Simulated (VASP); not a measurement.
## BaFe2S3: how cutoff and mesh change the moments

How far do the magnetic moments of BaFe2S3 depend on cutoff and mesh? The starting structure is a measured crystal structure from the Crystallography Open Database. The reference starts from antiferromagnetic moments, in one pattern that fits into this cell.

Calculated with VASP 6.6.1; Kohn-Sham DFT with plane waves and PAW; PBEsol.

**1. The starting structure**

Symmetry: Cmcm, No. 63, orthorhombic system. The conventional cell has a = 8.784 Å, b = 11.219 Å, c = 5.286 Å, α = 90.00°, β = 90.00°, γ = 90.00°. Ba has 10 S at 3.29 to 3.92 Å and 4 Fe at 3.92 Å nearest. Nearest to Fe lie 4 S at 2.27 to 2.29 Å. Nearest to S lie 4 Fe at 2.29 Å and 2 Ba at 3.46 Å. S has 2 Fe at 2.27 Å and 4 Ba at 3.29 to 3.92 Å nearest. Farther neighbours and most contacts between anions are not listed.

Structure file:

```cif
data_structure
_symmetry_space_group_name_H-M 'Cmcm'
_symmetry_Int_Tables_number 63
_cell_length_a 8.7835
_cell_length_b 11.2190
_cell_length_c 5.2860
_cell_angle_alpha 90.000
_cell_angle_beta 90.000
_cell_angle_gamma 90.000
_cell_volume 520.89
loop_
_atom_site_label
_atom_site_type_symbol
_atom_site_symmetry_multiplicity
_atom_site_Wyckoff_symbol
_atom_site_fract_x
_atom_site_fract_y
_atom_site_fract_z
_atom_site_occupancy
Ba1 Ba 4 c 0.50000 0.81410 0.75000 1
Fe1 Fe 8 e 0.84640 0.00000 0.50000 1
S1 S 4 c 0.50000 0.38530 0.75000 1
S2 S 8 g 0.29260 0.87680 0.25000 1
```

**2. Reference run**

File INCAR:

```
SYSTEM = BaFe2S3
PREC = Accurate
ENCUT = 400
EDIFF = 1E-06
NELM = 150
ISMEAR = 1
SIGMA = 0.15
LREAL = .FALSE.
ALGO = Normal
GGA = PS
NBANDS = 62
ISPIN = 2
MAGMOM = 0 0 3 -3 3 -3 0 0 0 0 0 0
LMAXMIX = 4
LORBIT = 11
LWAVE = .FALSE.
LCHARG = .FALSE.
KPAR = 8
```

File POSCAR:

```
BaFe2S3
1.0
    4.3917500000     -5.6095000000      0.0000000000
    4.3917500000      5.6095000000      0.0000000000
    0.0000000000      0.0000000000      5.2860000000
Ba Fe S
2 4 6
Direct
    0.6859000000      0.3141000000      0.7500000000
    0.3141000000      0.6859000000      0.2500000000
    0.8464000000      0.8464000000      0.5000000000
    0.1536000000      0.1536000000      0.0000000000
    0.1536000000      0.1536000000      0.5000000000
    0.8464000000      0.8464000000      0.0000000000
    0.1147000000      0.8853000000      0.7500000000
    0.8853000000      0.1147000000      0.2500000000
    0.4158000000      0.1694000000      0.2500000000
    0.5842000000      0.8306000000      0.7500000000
    0.1694000000      0.4158000000      0.7500000000
    0.8306000000      0.5842000000      0.2500000000
```

File KPOINTS:

```
Automatic mesh
0
Gamma
4 4 6
0 0 0
```

PAW data sets: Ba_sv, Fe and S (PBE family, release 64).

On the command line:

```
$ mpirun -np 8 vasp_std
```

Log:

```text
[banner, memory and clock lines left out]
running    8 mpi-ranks, on    1 nodes
 distrk:  each k-point on    1 cores,    8 groups
 distr:  one band on    1 cores,    1 groups

 POSCAR found type information on POSCAR BaFeS
 POSCAR found :  3 types and      12 ions
|                                                                             |
|           W    W    AA    RRRRR   N    N  II  N    N   GGGG   !!!           |
|           W    W   A  A   R    R  NN   N  II  NN   N  G    G  !!!           |
|           W    W  A    A  R    R  N N  N  II  N N  N  G       !!!           |
|           W WW W  AAAAAA  RRRRR   N  N N  II  N  N N  G  GGG   !            |
|           WW  WW  A    A  R   R   N   NN  II  N   NN  G    G                |
|           W    W  A    A  R    R  N    N  II  N    N   GGGG   !!!           |
|                                                                             |
|     For optimal performance we recommend to set                             |
|       NCORE = 2 up to number-of-cores-per-socket                            |
|     NCORE specifies how many cores store one orbital (NPAR=cpu/NCORE).      |
|     This setting can greatly improve the performance of VASP for DFT.       |
|     The default, NCORE=1 might be grossly inefficient on modern             |
|     multi-core architectures or massively parallel machines. Do your        |
|     Unfortunately you need to use the default for GW and RPA                |
|     calculations (for HF NCORE is supported but not extensively tested      |
|     yet).                                                                   |
|                                                                             |

|                                                                             |
|               ----> ADVICE to this user running VASP <----                  |
|                                                                             |
|     You enforced a specific xc type in the INCAR file but a different       |
|     [... a line on the potential file left out ...]
|     I HOPE YOU KNOW WHAT YOU ARE DOING!                                     |
|                                                                             |

 LDA part: xc-table for (Slater+PW92), standard interpolation
 POSCAR, INCAR and KPOINTS ok, starting setup
 FFT: planning ... GRIDC
 FFT: planning ... GRID_SOFT
 FFT: planning ... GRID
 WAVECAR not read
 entering main loop
       N       E                     dE             d eps       ncg     rms          rms(c)
DAV:   1     0.748542345559E+03    0.74854E+03   -0.29930E+04  6944   0.110E+03
DAV:   2     0.256862298087E+02   -0.72286E+03   -0.68659E+03  7060   0.313E+02
DAV:   3    -0.802671662339E+02   -0.10595E+03   -0.10149E+03  9952   0.132E+02
DAV:   4    -0.866226290615E+02   -0.63555E+01   -0.62842E+01 10088   0.348E+01
DAV:   5    -0.869342216849E+02   -0.31159E+00   -0.31101E+00 11720   0.670E+00    0.311E+01
DAV:   6    -0.103418125625E+03   -0.16484E+02   -0.16630E+02 10576   0.114E+02    0.658E+01
DAV:   7    -0.770292978349E+02    0.26389E+02   -0.78751E+01  9794   0.105E+02    0.135E+01
DAV:   8    -0.788545201658E+02   -0.18252E+01   -0.19147E+01  9576   0.149E+01    0.806E+00
DAV:   9    -0.784864975418E+02    0.36802E+00   -0.11860E+00 10752   0.100E+01    0.311E+00
DAV:  10    -0.784713309036E+02    0.15167E-01   -0.30183E-01 10696   0.269E+00    0.202E+00
DAV:  11    -0.784687655540E+02    0.25653E-02   -0.28765E-02 10472   0.766E-01    0.109E+00
DAV:  12    -0.784686316152E+02    0.13394E-03   -0.52169E-03 10240   0.575E-01    0.500E-01
DAV:  13    -0.784687557698E+02   -0.12415E-03   -0.17837E-03  9160   0.368E-01    0.249E-01
DAV:  14    -0.784688105926E+02   -0.54823E-04   -0.24958E-04 10416   0.112E-01    0.824E-02
DAV:  15    -0.784688148068E+02   -0.42142E-05   -0.11032E-04  9120   0.449E-02    0.315E-02
DAV:  16    -0.784688131923E+02    0.16145E-05   -0.17064E-05 10464   0.275E-02    0.186E-02
DAV:  17    -0.784688134157E+02   -0.22341E-06   -0.35609E-06  7096   0.111E-02
   1 F= -.78468813E+02 E0= -.78477089E+02  d E =0.248269E-01  mag=    -0.0000
```

Elapsed: 2.3 min, on 8 MPI ranks of Intel Xeon Platinum 8488C (Sapphire Rapids), shared host; peak memory 5.1 GiB; 18 min of CPU time.

The logs omit lines about the potential files and the build; timing stands in the text.

From OUTCAR (step 2):

```text
ion  position               nearest neighbor table
   1  0.686  0.314  0.750-   9 3.29  12 3.29   9 3.29  12 3.29  11 3.35  10 3.35   8 3.46   8 3.46
                             3 3.92   6 3.92   4 3.92   5 3.92
   2  0.314  0.686  0.250-  10 3.29  11 3.29  10 3.29  11 3.29   9 3.35  12 3.35   7 3.46   7 3.46
                             3 3.92   6 3.92   4 3.92   5 3.92
   3  0.846  0.846  0.500-  10 2.27  12 2.27   7 2.29   8 2.29   6 2.64   6 2.64   5 2.70   1 3.92
                             2 3.92
   4  0.154  0.154  0.000-   9 2.27  11 2.27   7 2.29   8 2.29   5 2.64   5 2.64   6 2.70   2 3.92
                             1 3.92
   5  0.154  0.154  0.500-   9 2.27  11 2.27   7 2.29   8 2.29   4 2.64   4 2.64   3 2.70   2 3.92
                             1 3.92
   6  0.846  0.846  0.000-  10 2.27  12 2.27   7 2.29   8 2.29   3 2.64   3 2.64   4 2.70   1 3.92
                             2 3.92
   7  0.115  0.885  0.750-   3 2.29   4 2.29   5 2.29   6 2.29   2 3.46   2 3.46
   8  0.885  0.115  0.250-   3 2.29   4 2.29   5 2.29   6 2.29   1 3.46   1 3.46
   9  0.416  0.169  0.250-   4 2.27   5 2.27   1 3.29   1 3.29   2 3.35
  10  0.584  0.831  0.750-   3 2.27   6 2.27   2 3.29   2 3.29   1 3.35
  11  0.169  0.416  0.750-   4 2.27   5 2.27   2 3.29   2 3.29   1 3.35
  12  0.831  0.584  0.250-   3 2.27   6 2.27   1 3.29   1 3.29   2 3.35

  LATTYP: Found a base centered orthorhombic cell.
 ALAT       =     8.7835000000
 B/A-ratio  =     1.2772812660
 C/A-ratio  =     0.6018102123

 Subroutine GETGRP returns: Found  8 space group operations
 (whereof  4 operations were pure point group operations)

The static configuration has the point symmetry C_2h.
 The point group associated with its full space group is D_2h.

 Found     28 irreducible k-points:

   k-points           NKPTS =     28   k-points in BZ     NKDIM =     28   number of bands    NBANDS=     62

   dimension x,y,z NGX =    48 NGY =   48 NGZ =   36
   dimension x,y,z NGXF=    96 NGYF=   96 NGZF=   72

   ENCUT  =  400.0 eV  29.40 Ry    5.42 a.u.  11.62 11.62  8.62*2*pi/ulx,y,z

   NELECT =      88.0000    total number of electrons

 k-points in reciprocal lattice and weights: Automatic mesh
   0.00000000  0.00000000  0.00000000       0.010
   0.25000000 -0.00000000  0.00000000       0.042
   0.50000000 -0.00000000  0.00000000       0.021
   0.25000000  0.25000000  0.00000000       0.021
   0.50000000  0.25000000  0.00000000       0.042
  -0.25000000  0.25000000  0.00000000       0.021
   0.50000000  0.50000000  0.00000000       0.010
   0.00000000  0.00000000  0.16666667       0.021
   0.25000000 -0.00000000  0.16666667       0.083
[...]
-0.25000000  0.25000000  0.50000000       0.021
   0.50000000  0.50000000  0.50000000       0.010

 average (electrostatic) potential at core
       1 -35.8790       2 -35.8790       3 -45.2186       4 -45.2186       5 -45.2186
       6 -45.2186       7 -88.3587       8 -88.3587       9 -87.3841      10 -87.3841
      11 -87.3841      12 -87.3841

 E-fermi :   4.4130

 spin component 1
 k-point     1 :       0.0000    0.0000    0.0000
  band No.  band energies     occupation
    ...
     41       3.2107      1.00000
     42       3.2474      1.00000
     43       3.7985      1.00000
     44       4.2424      1.03413
     45       4.3247      0.91500
     46       4.5914     -0.03525
     47       4.8419     -0.00020
     48       5.0043     -0.00000
     49       5.0183     -0.00000
     50       5.0643     -0.00000
    ...

 k-point     2 :       0.2500   -0.0000    0.0000
  band No.  band energies     occupation
    ...
     40       3.0457      1.00000
     41       3.2042      1.00000
     42       3.2509      1.00000
     43       3.7851      1.00000
     44       4.2684      1.02093
     45       4.4398      0.35127
     46       4.6182     -0.03287
     47       4.7983     -0.00085
     48       4.8602     -0.00010
     49       4.9341     -0.00001
    ...

 k-point     3 :       0.5000   -0.0000    0.0000
  band No.  band energies     occupation
    ...
     40       2.9580      1.00000
     41       3.2001      1.00000
     42       3.2058      1.00000
     43       3.7725      1.00000
     44       4.2919      0.99197
     45       4.5306      0.01422
     46       4.6231     -0.03174
     47       4.7617     -0.00244
     48       4.7926     -0.00101
     49       4.9344     -0.00001
    ...

 k-point     4 :       0.2500    0.2500    0.0000
  band No.  band energies     occupation
    ...
     40       3.0023      1.00000
     41       3.1222      1.00000
     42       3.3064      1.00000
     43       3.7716      1.00000
     44       4.2997      0.97781
     45       4.5326      0.01065
     46       4.6702     -0.01792
     47       4.6958     -0.01137
     48       4.8279     -0.00033
     49       4.9412     -0.00000
    ...

 k-point     5 :       0.5000    0.2500    0.0000
  band No.  band energies     occupation
    ...
     40       2.9837      1.00000
     41       3.0958      1.00000
     42       3.2874      1.00000
     43       3.7799      1.00000
     44       4.2875      0.99877
     45       4.5441     -0.00662
     46       4.5844     -0.03431
     47       4.6641     -0.01968
     48       4.8286     -0.00032
     49       4.9484     -0.00000
    ...

 k-point     6 :      -0.2500    0.2500    0.0000
  band No.  band energies     occupation
    ...
     40       3.0881      1.00000
     41       3.0999      1.00000
     42       3.2801      1.00000
     43       3.7913      1.00000
     44       4.2758      1.01384
     45       4.4610      0.24393
     46       4.5781     -0.03268
     47       4.7027     -0.00993
     48       4.8811     -0.00005
     49       4.8851     -0.00004
    ...

  Total       -9.9643033     -9.1474719    -10.8932102      0.0000000     -0.0000000      0.0000000
  in kB      -61.2969129    -56.2720514    -67.0112236      0.0000000     -0.0000000      0.0000000
  external PRESSURE =     -61.5267293 kB  Pullay stress =       0.0000000 kB

  energy-cutoff  :      400.00
  volume of cell :      260.45
      direct lattice vectors                 reciprocal lattice vectors
     4.391750000 -5.609500000  0.000000000     0.113849832 -0.089134504  0.000000000
     4.391750000  5.609500000  0.000000000     0.113849832  0.089134504  0.000000000
     0.000000000  0.000000000  5.286000000     0.000000000  0.000000000  0.189178963

 POSITION                                       TOTAL-FORCE (eV/Angst)
 -----------------------------------------------------------------------------------
      4.39175     -2.08561      3.96450         0.000000     -0.097528     -0.000000
      4.39175      2.08561      1.32150         0.000000      0.097528      0.000000
      7.43435      0.00000      2.64300         0.234960      0.000000     -0.000000
      1.34915      0.00000      0.00000        -0.234960      0.000000      0.000000
      1.34915      0.00000      2.64300        -0.234960      0.000000      0.000000
      7.43435      0.00000      0.00000         0.234960      0.000000     -0.000000
      4.39175      4.32268      3.96450         0.000000      1.334746      0.000000
      4.39175     -4.32268      1.32150         0.000000     -1.334746     -0.000000
      2.57005     -1.38218      1.32150        -0.618300      0.560338     -0.000000
      6.21345      1.38218      3.96450         0.618300     -0.560338      0.000000
      2.57005      1.38218      3.96450        -0.618300     -0.560338      0.000000
      6.21345     -1.38218      1.32150         0.618300      0.560338     -0.000000
 -----------------------------------------------------------------------------------
    total drift:                                0.000000      0.000000     -0.000000

  FREE ENERGIE OF THE ION-ELECTRON SYSTEM (eV)
  ---------------------------------------------------
  free  energy   TOTEN  =       -78.4688134157 eV

  energy  without entropy=      -78.4936403121  energy(sigma->0) =      -78.47708905

 total charge
# of ion       s       p       d       tot
------------------------------------------
    1        1.991   5.593   0.234   7.817
    2        1.991   5.593   0.234   7.817
    3        0.399   0.505   6.301   7.205
    4        0.399   0.505   6.301   7.205
    5        0.399   0.505   6.301   7.205
    6        0.399   0.505   6.301   7.205
    7        1.331   2.315   0.000   3.646
    8        1.331   2.315   0.000   3.646
    9        1.326   2.360   0.000   3.687
   10        1.326   2.360   0.000   3.687
   11        1.326   2.360   0.000   3.687
   12        1.326   2.360   0.000   3.687
--------------------------------------------------
tot         13.547  27.276  25.671  66.493

 magnetization (x)
# of ion       s       p       d       tot
------------------------------------------
    1        0.000   0.000   0.000   0.000
    2        0.000   0.000   0.000   0.000
    3        0.012   0.035   2.289   2.336
    4       -0.012  -0.035  -2.289  -2.336
    5        0.012   0.035   2.289   2.336
    6       -0.012  -0.035  -2.289  -2.336
    7        0.000   0.000   0.000   0.000
    8        0.000   0.000   0.000   0.000
    9        0.000   0.000   0.000   0.000
   10        0.000   0.000   0.000   0.000
   11        0.000   0.000   0.000   0.000
   12        0.000   0.000   0.000   0.000
--------------------------------------------------
tot          0.000   0.000   0.000   0.000

[... 1 further part left out ...]
```

The run shows no gap at this level; if that holds and bands cross the Fermi level widely, this k-mesh is coarse for it. The PAW data sets were made with PBE, which is usual practice but a small mismatch for other functionals. At this level the cell is under a tension of 6.2 GPa, so at these settings it is away from equilibrium.

Reference: the moments inside the Fe spheres have a mean size of 2.34 μB, and the cell carries 0.00 μB, with no gap.

**3. Run with a 3×3×3 mesh**

Against step 2 the input has a 3×3×3 mesh (also changed: KPAR and NCORE).

INCAR, as its differences from that of step 2:

```diff
@@ -17,2 +17,3 @@
 LCHARG = .FALSE.
-KPAR = 8
+KPAR = 2
+NCORE = 4
```

POSCAR is that of step 2.

File KPOINTS:

```
Automatic mesh
0
Gamma
3 3 3
0 0 0
```

On the command line:

```
$ mpirun -np 8 vasp_std
```

Log:

```text
[banner, memory and clock lines left out]
running    8 mpi-ranks, on    1 nodes
[...]
[... a notice as in an earlier step ...]

 LDA part: xc-table for (Slater+PW92), standard interpolation
 POSCAR, INCAR and KPOINTS ok, starting setup
[...]
entering main loop
       N       E                     dE             d eps       ncg     rms          rms(c)
DAV:   1     0.746737339834E+03    0.74674E+03   -0.29767E+04  1984   0.111E+03
DAV:   2     0.245963833414E+02   -0.72214E+03   -0.68627E+03  2024   0.314E+02
DAV:   3    -0.803401499903E+02   -0.10494E+03   -0.10037E+03  2816   0.131E+02
DAV:   4    -0.866278952707E+02   -0.62877E+01   -0.62116E+01  2880   0.348E+01
[...]
DAV:  15    -0.784701400090E+02   -0.35959E-05   -0.10770E-04  2640   0.441E-02    0.316E-02
DAV:  16    -0.784701385976E+02    0.14114E-05   -0.17100E-05  2952   0.286E-02    0.192E-02
DAV:  17    -0.784701386772E+02   -0.79630E-07   -0.35906E-06  2072   0.109E-02
   1 F= -.78470139E+02 E0= -.78478339E+02  d E =0.246002E-01  mag=    -0.0000
```

Elapsed: 22 s, on 8 MPI ranks; peak memory 1.6 GiB; 2.8 min of CPU time.

From OUTCAR (step 3):

```text
  Total       -9.9506220     -9.1761998    -10.8521695      0.0000000      0.0000000      0.0000000
  in kB      -61.2127503    -56.4487759    -66.7587561      0.0000000      0.0000000      0.0000000
  external PRESSURE =     -61.4734274 kB  Pullay stress =       0.0000000 kB

 POSITION                                       TOTAL-FORCE (eV/Angst)
 -----------------------------------------------------------------------------------
      4.39175     -2.08561      3.96450         0.000000     -0.094956     -0.000000
      4.39175      2.08561      1.32150         0.000000      0.094956      0.000000
      7.43435      0.00000      2.64300         0.241215     -0.000000      0.000000
      1.34915      0.00000      0.00000        -0.241215     -0.000000      0.000000
      1.34915      0.00000      2.64300        -0.241215     -0.000000     -0.000000
      7.43435      0.00000      0.00000         0.241215     -0.000000     -0.000000
      4.39175      4.32268      3.96450         0.000000      1.341055      0.000000
      4.39175     -4.32268      1.32150         0.000000     -1.341055     -0.000000
      2.57005     -1.38218      1.32150        -0.612969      0.564190     -0.000000
      6.21345      1.38218      3.96450         0.612969     -0.564190      0.000000
      2.57005      1.38218      3.96450        -0.612969     -0.564190      0.000000
      6.21345     -1.38218      1.32150         0.612969      0.564190     -0.000000
 -----------------------------------------------------------------------------------
    total drift:                                0.000000      0.000000     -0.000000

  FREE ENERGIE OF THE ION-ELECTRON SYSTEM (eV)
  ---------------------------------------------------
  free  energy   TOTEN  =       -78.4701386772 eV

  energy  without entropy=      -78.4947389143  energy(sigma->0) =      -78.47833876

 magnetization (x)
# of ion       s       p       d       tot
------------------------------------------
    1        0.000   0.000   0.000   0.000
    2        0.000   0.000   0.000   0.000
    3        0.012   0.035   2.291   2.337
    4       -0.012  -0.035  -2.291  -2.337
    5        0.012   0.035   2.291   2.337
    6       -0.012  -0.035  -2.291  -2.337
    7        0.000   0.000   0.000   0.000
    8        0.000   0.000   0.000   0.000
    9        0.000   0.000   0.000   0.000
   10        0.000   0.000   0.000   0.000
   11        0.000   0.000   0.000   0.000
   12        0.000   0.000   0.000   0.000
--------------------------------------------------
tot          0.000   0.000   0.000   0.000

[... 1 part as in an earlier step ...]

[... 2 further parts left out ...]
[key lines of the parts left out:]
E-fermi :   4.4078
```

A 3×3×3 mesh: the moments inside the Fe spheres have a mean size of 2.34 μB, and the cell carries 0.00 μB, with no gap.

[end of part 1 of 2]

[Lines on the potential files, build, host, timing and source positions are cut from VASP's logs without a mark.]

[Logs are printed without paths, hosts, clocks, repeated set-up lines and the standing remarks that a program may print on its own settings, such as how far it seeks lower states.]

[Hosts, paths, dates, database ids (printed as entryN), source tags and the programs' standing remarks are cut or masked in the printed files.]
